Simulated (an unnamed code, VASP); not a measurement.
# ZrS2: VASP beside the unnamed code, part 2 of 2

Wanted: the spread between two codes on one cell, functional and k mesh. Of the first pair: The structure shown is the start of the unnamed-code relaxation below; VASP solves that cell, so the two are compared at the walk's first step.

VASP 6.6.1 and the unnamed code.

So far: Starting point; the unnamed code: relaxation, PBE; VASP: single point, PBE, start cell, pair 1.

## Step 3: VASP: single point, PBE, start cell, pair 1 (continued)

Level of this step: PBE; plane waves and PAW (Zr_sv, S) (VASP).

Numbers of over 12 decimals in the logs are rounded to 6 here.

From OUTCAR (step 3):

```text
ion  position               nearest neighbor table
   1  0.000  0.000  0.317-   3 2.52   2 2.52   3 2.52   2 2.52   3 2.52   2 2.52
   2  0.333  0.667  0.268-   1 2.52   1 2.52   1 2.52
   3  0.667  0.333  0.367-   1 2.52   1 2.52   1 2.52

  LATTYP: Found a hexagonal cell.
 ALAT       =     3.5364920000
 C/A-ratio  =     8.3989416631

 Subroutine GETGRP returns: Found 12 space group operations
 (whereof  6 operations were pure point group operations)

The static configuration has the point symmetry C_3v.
 The point group associated with its full space group is D_3d.

 Found     12 irreducible k-points:

   k-points           NKPTS =     12   k-points in BZ     NKDIM =     12   number of bands    NBANDS=     18

   dimension x,y,z NGX =    24 NGY =   24 NGZ =  196
   dimension x,y,z NGXF=    48 NGYF=   48 NGZF=  392

   ENCUT  =  400.0 eV  29.40 Ry    5.42 a.u.   5.77  5.77 48.44*2*pi/ulx,y,z

   NELECT =      24.0000    total number of electrons

 k-points in reciprocal lattice and weights: Automatic mesh
   0.00000000  0.00000000  0.00000000       0.012
   0.11111111 -0.00000000  0.00000000       0.074
   0.22222222 -0.00000000  0.00000000       0.074
   0.33333333  0.00000000  0.00000000       0.074
   0.44444444 -0.00000000  0.00000000       0.074
   0.11111111  0.11111111  0.00000000       0.074
   0.22222222  0.11111111  0.00000000       0.148
   0.33333333  0.11111111  0.00000000       0.148
   0.44444444  0.11111111  0.00000000       0.074
   0.22222222  0.22222222  0.00000000       0.074
   0.33333333  0.22222222  0.00000000       0.148
   0.33333333  0.33333333  0.00000000       0.025

 dipolmoment           0.000000      0.000000      0.000002 electrons x Angstroem

 average (electrostatic) potential at core
       1 -87.5352       2 -94.4111       3 -94.4111

 E-fermi :  -3.4996

 k-point     1 :       0.0000    0.0000    0.0000
  band No.  band energies     occupation
    ...
      8      -6.6064      2.00000
      9      -6.6064      2.00000
     10      -5.0883      2.00000
     11      -3.8895      1.99918
     12      -3.8895      1.99918
     13      -2.2414      0.00000
     14      -2.2414      0.00000
     15      -1.5216      0.00000
     16       1.3911      0.00000
     17       1.3911      0.00000
    ...

 k-point     2 :       0.1111   -0.0000    0.0000
  band No.  band energies     occupation
    ...
      8      -6.9487      2.00000
      9      -6.5289      2.00000
     10      -4.7635      2.00000
     11      -4.7375      2.00000
     12      -4.2597      2.00000
     13      -2.1987      0.00000
     14      -1.7861      0.00000
     15      -1.3056      0.00000
     16       0.8558      0.00000
     17       1.3282      0.00000
    ...

 k-point     3 :       0.2222   -0.0000    0.0000
  band No.  band energies     occupation
    ...
      8      -7.2494      2.00000
      9      -6.3929      2.00000
     10      -6.1618      2.00000
     11      -4.7353      2.00000
     12      -4.5594      2.00000
     13      -2.5019      0.00000
     14      -1.0868      0.00000
     15      -0.8248      0.00000
     16       0.6838      0.00000
     17       1.3542      0.00000
    ...

  Total        3.7231746      3.7231748      1.5015092      0.0000000      0.0000000     -0.0000000
  in kB       18.5417505     18.5417516      7.4776536      0.0000000      0.0000000     -0.0000000
  external PRESSURE =      14.8537186 kB  Pullay stress =       0.0000000 kB

  energy-cutoff  :      400.00
  volume of cell :      321.72
      direct lattice vectors                 reciprocal lattice vectors
     3.536492000  0.000000000  0.000000000     0.282766086  0.163255071  0.000000000
    -1.768246000  3.062692000  0.000000000     0.000000000  0.326510142  0.000000000
     0.000000000  0.000000000 29.702790000     0.000000000  0.000000000  0.033666871

 POSITION                                       TOTAL-FORCE (eV/Angst)
 -----------------------------------------------------------------------------------
      0.00000      0.00000      9.42375        -0.000000      0.000000     -0.000000
     -0.00000      2.04179      7.94805         0.000000     -0.000000     -0.524994
      1.76825      1.02090     10.89945        -0.000000      0.000000      0.524994
 -----------------------------------------------------------------------------------
    total drift:                               -0.000000     -0.000000      0.000019

  FREE ENERGIE OF THE ION-ELECTRON SYSTEM (eV)
  ---------------------------------------------------
  free  energy   TOTEN  =       -21.2943598727 eV

  energy  without entropy=      -21.2943408026  energy(sigma->0) =      -21.29435034

 vacuum level on the upper side and lower side of the slab         2.275         2.275

 total charge
# of ion       s       p       d       tot
------------------------------------------
    1        2.182   6.039   1.516   9.737
    2        1.348   2.432   0.000   3.780
    3        1.348   2.432   0.000   3.780
--------------------------------------------------
tot          4.878  10.903   1.516  17.296

[... 3 further parts left out ...]
```

## Step 4: Side by side

Known differences besides the potentials themselves: the unnamed code cuts the interaction across the vacuum, VASP repeats the sheet with a dipole correction (LDIPOL); the cutoff is 420 eV in the unnamed code and 400 eV in VASP. Total energies have different zeros and are not compared.

Forces (eV/Å; atoms numbered as in POSCAR):

| atom | unnamed code x, y, z | VASP x, y, z |
| --- | --- | --- |
| Zr1 | 0.000, 0.000, 0.000 | 0.000, 0.000, 0.000 |
| S2 | 0.000, 0.000, -0.515 | 0.000, 0.000, -0.525 |
| S3 | 0.000, 0.000, 0.515 | 0.000, 0.000, 0.525 |

The forces differ by 4.9 meV/Å r.m.s., which is 2.0 % of the r.m.s. force of 0.247 eV/Å (both taken over all components). Where the cell holds vacuum, a pressure given here is an average over it and none of the material.

## Step 5: unnamed code: relaxation, PBE

This run makes the geometry at which the two programs are then compared.

The structure compared here is the end of the unnamed-code relaxation.

This is the run of step 2 again, met here at its other cell.

## Step 6: VASP: single point, PBE, relaxed cell, pair 2

The same cell, functional, mesh and smearing now go to VASP, with its own data sets.

The input, INCAR:

```
SYSTEM = ZrS2
PREC = Accurate
ENCUT = 400
EDIFF = 1E-06
NELM = 120
ISMEAR = -1
SIGMA = 0.05
LREAL = .FALSE.
ALGO = Normal
GGA = PE
NBANDS = 18
LASPH = .TRUE.
LORBIT = 11
LWAVE = .FALSE.
LCHARG = .FALSE.
ISIF = 2
LDIPOL = .TRUE.
IDIPOL = 3
DIPOL = 0.5 0.5 0.317
LVHAR = .TRUE.
GGA_COMPAT = .FALSE.
EFERMI = MIDGAP
NELMDL = -8
KPAR = 2
```

The input, POSCAR:

```
ZrS2
1.0
    3.6859212723      0.0000000030      0.0000000000
   -1.8429606388      3.1921014567      0.0000000000
    0.0000000000      0.0000000000     29.7027904747
Zr S
1 2
Direct
    0.0000000000      0.0000000000      0.3172681707
    0.3333333333      0.6666666667      0.2685233694
    0.6666666667      0.3333333333      0.3660129721
```

The input, KPOINTS:

```
Automatic mesh
0
Gamma
9 9 1
0 0 0
```

PAW data sets: Zr_sv and S (PBE family, release 64).

Run with:

```bash
mpirun -np 2 vasp_std
```

The log of the run:

```text
[... set-up lines as in an earlier step ...]
 entering main loop
       N       E                     dE             d eps       ncg     rms          rms(c)
DAV:   1     0.129795314379E+03    0.12980E+03   -0.92387E+03   600   0.782E+02
DAV:   2    -0.632297961175E+01   -0.13612E+03   -0.13360E+03   582   0.193E+02
DAV:   3    -0.233575763531E+02   -0.17035E+02   -0.17001E+02   788   0.592E+01
DAV:   4    -0.236283574773E+02   -0.27078E+00   -0.27039E+00   606   0.816E+00
[...]
DAV:  24    -0.214329271359E+02   -0.29966E-05   -0.64946E-08   444   0.737E-04    0.250E-04
DAV:  25    -0.214329286899E+02   -0.15540E-05   -0.35350E-08   404   0.504E-04    0.441E-04
DAV:  26    -0.214329291702E+02   -0.48023E-06   -0.36939E-09   366   0.263E-04
   1 F= -.21432929E+02 E0= -.21432929E+02  d E =-.587803E-06
```

From OUTCAR (step 6):

```text
  Total       -0.0416786     -0.0416786     -0.0188194      0.0000000     -0.0000000      0.0000000
  in kB       -0.1910749     -0.1910749     -0.0862773      0.0000000     -0.0000000      0.0000000
  external PRESSURE =      -0.1561424 kB  Pullay stress =       0.0000000 kB

 POSITION                                       TOTAL-FORCE (eV/Angst)
 -----------------------------------------------------------------------------------
      0.00000      0.00000      9.42375         0.000000      0.000000      0.000000
     -0.00000      2.12807      7.97589         0.000000      0.000000     -0.008684
      1.84296      1.06403     10.87161        -0.000000     -0.000000      0.008684
 -----------------------------------------------------------------------------------
    total drift:                               -0.000000     -0.000000      0.000014

  FREE ENERGIE OF THE ION-ELECTRON SYSTEM (eV)
  ---------------------------------------------------
  free  energy   TOTEN  =       -21.4329291702 eV

  energy  without entropy=      -21.4329285824  energy(sigma->0) =      -21.43292888

[... 1 part as in an earlier step ...]

[... 2 further parts left out ...]
[key lines of the parts left out:]
E-fermi :  -3.7405
```

## Step 7: Comparison

The two programs side by side:

| quantity | unnamed code | VASP | difference |
| --- | --- | --- | --- |
| gap on the k mesh (eV) | 1.224 | 1.221 | +0.003 |

The largest component of a force difference here is 10 meV/Å. A gap on the mesh is an upper bound, since the band edges may lie between its points. Where the cell holds vacuum, a pressure given here is an average over it and none of the material.

## Step 8: Results

```yaml
r_m_s_force_difference_single_point_pbe_start_cell_pair_1: 2.0 % of the r.m.s. force
difference_in_gap_on_the_k_mesh_single_point_pbe_relaxed_cell_pair_2: 0.0032 eV
```

In words: The r.m.s. force difference is 2.0 % of the r.m.s. force (single point, PBE, start cell, pair 1), within the 3 % picked in this series as the mark of a large difference. Such differences can come from data sets, numerical settings and the points named under the comparisons, not from the functional's error against experiment.

[Lines on the potential files, build, host, timing and source positions are cut from VASP's logs without a mark.]

[Logs are printed without paths, hosts, clocks, repeated set-up lines and the standing remarks that a program may print on its own settings, such as how far it seeks lower states.]

[Hosts, paths, dates, database ids (printed as entryN), source tags and the programs' standing remarks are cut or masked in the printed files.]

[VASP runs that did not converge can be left out without a line of their own.]
